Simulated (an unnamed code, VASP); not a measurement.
## Cross-check of Na4Si3O8 (glassy 60SiO2-40Na2O (mol %)) between VASP and the unnamed code

Wanted: the spread between two codes on one cell, functional and k mesh. The cell is taken from a series of runs on this material, whose earlier steps may have relaxed, scaled, displaced or heated it; both programs get it as it stands.

Calculated with the unnamed code; plane waves, with VASP 6.6.1 beside it; LDA.

## (1) The structure

The cell holds 195 atoms: 39 Si, 52 Na and 104 O. Its edges and angles: a = 13.544 Å, b = 13.544 Å, c = 13.544 Å, α = 90.0°, β = 90.0°, γ = 90.0°. As first built, before any earlier steps moved the atoms or strained the cell (in the runner's words): 195 atoms (39 Si, 52 Na, 104 O) placed at random at 2.64 g/cm^3, melted at 4000 K for 10 ps at fixed volume with the Morse and Coulomb pair potential with partial charges (Pedone, Malavasi, Menziani, Cormack and Segre, J. Phys. Chem. B 110, 11780 (2006)). Quenched from 4000 K to 300 K at 20 K/ps and fixed volume, held 5 ps.

## (2) VASP: single point, LDA

A single point takes one fixed geometry, so differences don't come from the geometry; what else differs is listed under the comparison.

Lines of VASP's logs that name or quote its potential files are left out.

INCAR

```
SYSTEM = Na4Si3O8
PREC = Accurate
ENCUT = 520
EDIFF = 1E-06
NELM = 120
ISMEAR = 0
SIGMA = 0.025
LREAL = Auto
ALGO = Normal
GGA = PW92
NBANDS = 708
LORBIT = 11
LWAVE = .FALSE.
LCHARG = .FALSE.
ISIF = 2
LASPH = .TRUE.
GGA_COMPAT = .FALSE.
EFERMI = MIDGAP
```

POSCAR

```
Na4Si3O8
1.0
   13.5442000000      0.0000000000      0.0000000000
    0.0000000000     13.5442000000      0.0000000000
    0.0000000000      0.0000000000     13.5442000000
Si Na O
39 52 104
Direct
    0.6058400000      0.7790600000      0.1430800000
    0.6667400000      0.2272500000      0.5337000000
    0.3979400000      0.2626200000      0.3259400000
    0.8704400000      0.1251500000      0.5785500000
    0.2518900000      0.0235700000      0.7475700000
    0.7454400000      0.7469000000      0.6656400000
    0.9674500000      0.9227900000      0.9506900000
    0.2863100000      0.4639800000      0.3706400000
    0.8501900000      0.4822400000      0.9164000000
    0.2749300000      0.7655800000      0.5217000000
    0.2876300000      0.1486200000      0.9416200000
    0.9275400000      0.9201700000      0.3496200000
    0.6985300000      0.4214000000      0.0796000000
    0.6915000000      0.1825700000      0.0876100000
    0.9983600000      0.2045000000      0.7484000000
    0.1672100000      0.2524200000      0.5963200000
    0.3862500000      0.7235200000      0.0524900000
    0.4024800000      0.5918500000      0.6029700000
    0.5771900000      0.0215900000      0.4645100000
    0.5328400000      0.7194800000      0.7483400000
    0.3857500000      0.9578400000      0.5792700000
    0.1192900000      0.4542800000      0.5331800000
    0.3454200000      0.3769500000      0.9682500000
    0.2741000000      0.1101600000      0.4425600000
    0.6943700000      0.6484000000      0.3095500000
    0.9869400000      0.2384900000      0.1487900000
    0.0448800000      0.7590700000      0.5801800000
    0.8350000000      0.3700200000      0.7238500000
    0.6544000000      0.2202500000      0.7547800000
    0.8278200000      0.1189900000      0.2690900000
[... 159 atom lines left out ...]
    0.5797900000      0.1532800000      0.1037000000
    0.1218300000      0.5851400000      0.0781500000
    0.9482400000      0.8487800000      0.2552600000
    0.9874000000      0.1801500000      0.0439900000
    0.3616400000      0.2074900000      0.2296200000
    0.1696100000      0.1506600000      0.9754500000
```

KPOINTS

```
Automatic mesh
0
Gamma
1 1 1
0 0 0
```

The projector-augmented-wave data sets are Si, Na_pv and O (LDA family, release 64).

Run with:

```console
> export OMP_NUM_THREADS=3
> mpirun -np 1 vasp_gam
```

Numbers of over 12 decimals in the logs are rounded to 6 here.

The log of the run:

```text
[banner, memory and clock lines left out]
running    1 mpi-ranks, on    1 nodes
[...]
Offloading initialized ...    1 GPUs detected
[...]
|                                                                             |
|               ----> ADVICE to this user running VASP <----                  |
|                                                                             |
|     You enforced a specific xc type in the INCAR file but a different       |
|     [... a line on the potential file left out ...]
|     I HOPE YOU KNOW WHAT YOU ARE DOING!                                     |
|                                                                             |

 LDA part: xc-table for (Slater(with rela. corr.)+PW92), standard interpolation
 POSCAR, INCAR and KPOINTS ok, starting setup
[...]
entering main loop
       N       E                     dE             d eps       ncg     rms          rms(c)
DAV:   1     0.193349566984E+05    0.19335E+05   -0.58445E+05  1416   0.197E+03
DAV:   2     0.232497728609E+04   -0.17010E+05   -0.16213E+05  1488   0.572E+02
DAV:   3    -0.121891897414E+04   -0.35439E+04   -0.33709E+04  1456   0.252E+02
DAV:   4    -0.155486210443E+04   -0.33594E+03   -0.32958E+03  1656   0.810E+01
[...]
DAV:  19    -0.135637223966E+04    0.74745E-05   -0.10954E-05  1592   0.977E-03    0.166E-02
DAV:  20    -0.135637223721E+04    0.24482E-05   -0.17393E-05  1648   0.105E-02    0.909E-03
DAV:  21    -0.135637223633E+04    0.87796E-06   -0.72403E-06  1592   0.638E-03
   1 F= -.13563722E+04 E0= -.13563722E+04  d E =0.000000E+00
```

Parts of OUTCAR (step 2):

```text
  FREE ENERGIE OF THE ION-ELECTRON SYSTEM (eV)
  ---------------------------------------------------
  free  energy   TOTEN  =     -1356.3722363313 eV

  energy  without entropy=    -1356.3722363313  energy(sigma->0) =    -1356.37223633

[... 2 further parts left out ...]
[key lines of the parts left out:]
E-fermi :   3.3933
```

The run ends at a pressure of 2.49 GPa, with forces up to 5.9 eV/Å.

## (3) the unnamed code: single point, LDA

The unnamed code runs on its default PAW (the set named soft_2) files.

The same cell, functional (in two slightly different forms), mesh and smearing now go to the unnamed code, which takes its cutoff from its data sets.

input.yaml

```yaml
crystal:
  lattice:
    - [13.5442, 0.0, 0.0]
    - [0.0, 13.5442, 0.0]
    - [0.0, 0.0, 13.5442]
  atoms:
    - { symbol: Si, position: [0.60584, 0.77906, 0.14308] }
    - { symbol: Si, position: [0.66674, 0.22725, 0.5337] }
    - { symbol: Si, position: [0.39794, 0.26262, 0.32594] }
    - { symbol: Si, position: [0.87044, 0.12515, 0.57855] }
    - { symbol: Si, position: [0.25189, 0.02357, 0.74757] }
    - { symbol: Si, position: [0.74544, 0.7469, 0.66564] }
    - { symbol: Si, position: [0.96745, 0.92279, 0.95069] }
    - { symbol: Si, position: [0.28631, 0.46398, 0.37064] }
    - { symbol: Si, position: [0.85019, 0.48224, 0.9164] }
    - { symbol: Si, position: [0.27493, 0.76558, 0.5217] }
    - { symbol: Si, position: [0.28763, 0.14862, 0.94162] }
    - { symbol: Si, position: [0.92754, 0.92017, 0.34962] }
    - { symbol: Si, position: [0.69853, 0.4214, 0.0796] }
    - { symbol: Si, position: [0.6915, 0.18257, 0.08761] }
    - { symbol: Si, position: [0.99836, 0.2045, 0.7484] }
    - { symbol: Si, position: [0.16721, 0.25242, 0.59632] }
    - { symbol: Si, position: [0.38625, 0.72352, 0.05249] }
    - { symbol: Si, position: [0.40248, 0.59185, 0.60297] }
    - { symbol: Si, position: [0.57719, 0.02159, 0.46451] }
    - { symbol: Si, position: [0.53284, 0.71948, 0.74834] }
    - { symbol: Si, position: [0.38575, 0.95784, 0.57927] }
    - { symbol: Si, position: [0.11929, 0.45428, 0.53318] }
    - { symbol: Si, position: [0.34542, 0.37695, 0.96825] }
    - { symbol: Si, position: [0.2741, 0.11016, 0.44256] }
    - { symbol: Si, position: [0.69437, 0.6484, 0.30955] }
    - { symbol: Si, position: [0.98694, 0.23849, 0.14879] }
    - { symbol: Si, position: [0.04488, 0.75907, 0.58018] }
    - { symbol: Si, position: [0.835, 0.37002, 0.72385] }
    - { symbol: Si, position: [0.6544, 0.22025, 0.75478] }
    - { symbol: Si, position: [0.82782, 0.11899, 0.26909] }
[... 159 atom lines left out ...]
    - { symbol: O, position: [0.57979, 0.15328, 0.1037] }
    - { symbol: O, position: [0.12183, 0.58514, 0.07815] }
    - { symbol: O, position: [0.94824, 0.84878, 0.25526] }
    - { symbol: O, position: [0.9874, 0.18015, 0.04399] }
    - { symbol: O, position: [0.36164, 0.20749, 0.22962] }
    - { symbol: O, position: [0.16961, 0.15066, 0.97545] }
kpoints:
  mp_grid: { grid: [1, 1, 1] }
hamiltonian:
  xc: lda
scf:
  occupations: { method: gaussian, width: 0.025 }
output:
  forces: true
```

Run with:

```console
> dft run input.yaml --threads 4 --pin off --max-ram 15872MiB --backend cpu --events-out ev --progress --plain --runs-dir out
```

The log of the run:

```text
Engine: dft, x86_64-unknown-linux-gnu
Pseudopotentials: kind: paw
Pseudopotential: Si, paw, valence charge 4, recommended cutoff 420 eV (normal), Si.paw
Pseudopotential: Na, paw, valence charge 9, recommended cutoff 420 eV (normal), Na.paw
Pseudopotential: O, paw, valence charge 6, recommended cutoff 420 eV (normal), O.paw
Functional definition: SPW92
  exchange = slater_x
  correlation = pw_c
Crystal: 195 atoms, lattice volume = 2484.621 Å³
Basis set: ecut = 420 eV, 48501 PW (Γ)
Bands: 819, of which v1, the nominal top of the filled ones, is band 624 counted from 1 (623 counted from 0)
Symmetry: 1 space group operations
Space group: P1 (ITA 1), of the structure as read, at distance tolerance 1.4e-4 Å
k-points: 1
Non-local potential: Si, projectors of the file, l = 0: 2, l = 1: 2, l = 2: 2
Non-local potential: Na, projectors of the file, l = 0: 3, l = 1: 2, l = 2: 1
Non-local potential: O, projectors of the file, l = 0: 2, l = 1: 2, l = 2: 1
PAW form: soft (Blöchl's): semilocal exchange-correlation on the pseudo side does not see the compensation charge
PAW frozen core: Si, regenerated for the run's functional, and the local potential with it (the file was generated under x = pbe(κ = 0.804, μ = 0.219515), c = pbe(β = 0.066725))
PAW frozen core: Na, regenerated for the run's functional, and the local potential with it (the file was generated under x = pbe(κ = 0.804, μ = 0.219515), c = pbe(β = 0.066725))
PAW frozen core: O, regenerated for the run's functional, and the local potential with it (the file was generated under x = pbe(κ = 0.804, μ = 0.219515), c = pbe(β = 0.066725))
PAW one-centre angular grid: Si, 110 points (default); XC on 64 Gauss nodes
PAW one-centre angular grid: Na, 110 points (default); XC on 64 Gauss nodes
PAW one-centre angular grid: O, 110 points (default); XC on 64 Gauss nodes
Initial density: superposition of atomic densities (neutral atoms: chi_scale 0, normalization atom), corrected by the library's trained network
Initial wavefunctions: pseudopotential atomic-orbital guess
Functional: x = slater, c = lda
SCF iter   1: F=—  HF=-157939.944462 eV  |F-HF|=—  |Δ(HF+E_count)|=         —  Δρ=1.40e-2  dr2=4.35e0  ethr=1.77e-3  ⟨swp⟩=6.0  Hψ=3339  notcnv=0  defer=64
preconditioner: auto → Resta (q_TF=auto, 2.432 Å⁻¹)  ε∞=2.7  [insulator: Δε(μ)=2.384 eV  Ē_g=19.192 eV  σ=0.025 eV  W_gap=1.00  n_scr=618 (ndim 8)  ℏωp=25.2 eV  f_vac=0.125  D(μ)=0.00/eV (n_scr^D=0)  ε∞_Penn≈2.7]
SCF iter   2: F=—  HF=-157938.531710 eV  |F-HF|=—  |Δ(HF+E_count)|=    1.41e0  Δρ=4.25e-3  dr2=2.20e-1  ethr=3.49e-4  ⟨swp⟩=2.0  Hψ=1297  notcnv=0  defer=187
SCF iter   3: F=—  HF=-157938.462511 eV  |F-HF|=—  |Δ(HF+E_count)|=   6.92e-2  Δρ=1.64e-3  dr2=6.22e-2  ethr=1.76e-5  ⟨swp⟩=2.0  Hψ=1005  notcnv=0  defer=91
automatic band count: iteration 3 solves 723 bands in place of 819: the levels show a gap, and the empty bands left out lie too high to hold charge; the band table lists the bands solved (type scf.n_extra_bands for more)
SCF iter   4: F=—  HF=-157938.444534 eV  |F-HF|=—  |Δ(HF+E_count)|=   1.80e-2  Δρ=6.65e-4  dr2=1.07e-2  ethr=4.98e-6  ⟨swp⟩=2.0  Hψ=981  notcnv=0  defer=91
SCF iter   5: F=—  HF=-157938.442042 eV  |F-HF|=—  |Δ(HF+E_count)|=   2.49e-3  Δρ=2.36e-4  dr2=1.41e-3  ethr=8.55e-7  ⟨swp⟩=2.0  Hψ=979  notcnv=0  defer=91
SCF iter   6: F=—  HF=-157938.441863 eV  |F-HF|=—  |Δ(HF+E_count)|=   1.80e-4  Δρ=1.13e-4  dr2=3.06e-4  ethr=1.13e-7  ⟨swp⟩=3.0  Hψ=1146  notcnv=0  defer=91
SCF iter   7: F=—  HF=-157938.441870 eV  |F-HF|=—  |Δ(HF+E_count)|=   7.76e-6  Δρ=4.87e-5  dr2=5.73e-5  ethr=2.45e-8  ⟨swp⟩=3.0  Hψ=951  notcnv=0  defer=91
SCF iter   8: F=—  HF=-157938.442844 eV  |F-HF|=—  |Δ(HF+E_count)|=   9.74e-4  Δρ=1.33e-5  dr2=4.22e-6  ethr=4.60e-9  ⟨swp⟩=2.0  Hψ=975  notcnv=0  defer=91
SCF iter   9: F=—  HF=-157938.442844 eV  |F-HF|=—  |Δ(HF+E_count)|=   2.16e-8  Δρ=5.40e-6  dr2=6.63e-7  ethr=3.38e-10  ⟨swp⟩=2.0  Hψ=1011  notcnv=0  defer=91
SCF iter  10: F=-157938.442844 eV  HF=-157938.442844 eV  |F-HF|=4.71e-9  |Δ(HF+E_count)|=   1.55e-7  Δρ=2.06e-6  dr2=9.89e-8  ethr=8.01e-12  ⟨swp⟩=2.0  Hψ=2319  notcnv=0
SCF 1 converged in 10 iterations: F = -157938.442844 eV  dr2 = 9.89e-8
  greatest PAW one-centre occupation: 1.001 electrons in one spin orbital (limit 2), on the Na atom at site 62 (counted from 0), in its partial waves of l = 1
SCF converged after 10 iterations
Free energy (F): -157938.442844 eV
Harris-Foulkes:  -157938.442844 eV  (|F-HF|=4.71e-9)
Internal energy: -157938.442844 eV  (E = F + TS)
E sigma→0 (E₀):  -157938.442844 eV
Fermi energy:    5.520756 eV
--- Per-component energies (eV) ---
  E_band       = -13094.350130
  E_kinetic    = 26553.622186
  E_local      = -113292.079765  (includes V_loc(G=0)·N_el)
  E_nonlocal   = 12295.083941
  E_hartree    = 40883.843532
  E_xc         = -11782.215878
[...]
atom  31  Si     4.20631775     0.46182778     0.88251668
  atom  32  Si    -0.22874219    -0.69873754     1.44549411
  atom  33  Si    -1.53559542     0.62044530    -1.29983193
  atom  34  Si     0.81074278    -1.22458058     0.43884603
  atom  35  Si     2.87303202    -0.25649851    -3.22337000
  atom  36  Si     0.11935176     0.38598477    -1.58508522
  atom  37  Si     0.33111229     2.52132813     0.38227244
  atom  38  Si     0.83374109     0.34654132    -0.25446574
  atom  39  Si     0.70489936    -2.81802065    -0.30522465
  atom  40  Na    -0.03339719     0.22174702    -0.23792629
  atom  41  Na     0.10955751    -1.10694909     0.30033281
  atom  42  Na    -0.17077925     0.19196614    -0.09337116
  atom  43  Na     0.32893979     1.14665704    -0.13711361
  atom  44  Na     0.07888192    -0.35707393    -1.29112240
  atom  45  Na     0.07078619     0.31442810    -0.32296899
  atom  46  Na    -0.24566763     0.17167115     0.49283629
  atom  47  Na     0.82019008    -0.35344446    -0.42353829
  atom  48  Na    -1.10305602    -0.16368935    -0.01276790
  atom  49  Na     0.35778928    -0.45069241     0.20313494
  atom  50  Na     0.19324512    -0.43380992     0.44529250
  atom  51  Na    -0.15313632    -1.38285504    -0.03843475
  atom  52  Na    -0.08314712     0.04827216     0.35508588
  atom  53  Na     0.85780309    -0.55136971    -0.76515965
  atom  54  Na     0.20214159    -0.21368928    -0.21958792
[...]
atom 188  O     -0.61090549     0.85938907     2.23372451
  atom 189  O     -0.08896651     0.07100971    -1.22510988
  atom 190  O     -1.56229339    -0.77393439     0.08842091
  atom 191  O      0.69145662    -0.60631700    -2.03221248
  atom 192  O     -1.07367366    -1.12931039    -0.70523094
  atom 193  O     -0.34442501    -0.36363074    -0.83626942
  atom 194  O     -1.05499815    -0.31893803    -2.04326318
  atom 195  O     -0.65557019    -0.11517847     0.59121177
  max |Σ_I F_I| component: 3.05e-4 eV/Å
```

The job ended after 33 s (4 threads of Intel Xeon Platinum 8375C at 2.90GHz (Ice Lake), shared host; peak memory 4.3 GiB).

Reading the cycles: dr2 is the Hartree energy of the density residual (eV), the measure of convergence; HF is the Harris–Foulkes estimate of the energy, which meets the free energy F at convergence.

## (4) Side by side

Known differences besides the potentials themselves: the two LDA forms differ slightly; the data sets hold 1248 valence electrons in the unnamed code (on its default PAW (the set named soft_2) files) and 1144 in VASP; the cutoff is 420 eV in the unnamed code and 520 eV in VASP (PREC = Accurate, projectors in real space); VASP's log shows a relativistic correction to its local exchange, the unnamed code's none. Total energies have different zeros and are not compared.

Both answers:

```tsv
quantity	unnamed code	VASP	difference
gap on the k mesh (eV)	2.423	2.439	-0.016
```

Forces on 10 of the 195 atoms, those with the largest forces and the largest differences (eV/Å; atoms numbered as in POSCAR):

```tsv
atom	unnamed code x, y, z	VASP x, y, z
Si2	0.532, -1.813, 4.254	0.526, -1.840, 4.262
Si7	-2.420, -4.579, -0.626	-2.410, -4.546, -0.601
Si24	3.441, 3.521, 1.762	3.428, 3.534, 1.787
O111	-3.538, -1.759, -4.282	-3.590, -1.776, -4.361
O137	-2.113, 0.363, -1.960	-2.236, 0.385, -2.035
O156	4.668, 1.560, 0.044	4.771, 1.596, 0.034
O165	3.009, 3.011, -0.639	3.095, 3.075, -0.645
O180	2.958, 3.543, 0.477	2.962, 3.534, 0.478
O181	2.022, 0.716, 1.011	2.150, 0.750, 1.071
O187	1.150, 0.186, -0.167	1.249, 0.228, -0.266
```

The forces differ by 41 meV/Å r.m.s., which is 3.4 % of the r.m.s. force of 1.222 eV/Å (both taken over all components). A gap on the mesh is an upper bound, since the band edges may lie between its points.

## (5) Summary of results

```
r.m.s. force difference (single point, LDA) : 3.4 % of the r.m.s. force
```

The r.m.s. force difference is 3.4 % of the r.m.s. force (single point, LDA), beyond the 3 % picked in this series as the mark of a large difference. The data sets hold unlike numbers of valence electrons (1248 in the unnamed code and 1144 in VASP), so part of the differences may come from the potentials. What causes the difference of the single point, LDA pair stays open here. How closely two codes agree says nothing of how well the functional describes the real material.

[Lines on the potential files, build, host, timing and source positions are cut from VASP's logs without a mark.]

[Logs are printed without paths, hosts, clocks, repeated set-up lines and the standing remarks that a program may print on its own settings, such as how far it seeks lower states.]

[Hosts, paths, dates, database ids (printed as entryN), source tags and the programs' standing remarks are cut or masked in the printed files.]

[VASP runs that did not converge can be left out without a line of their own.]
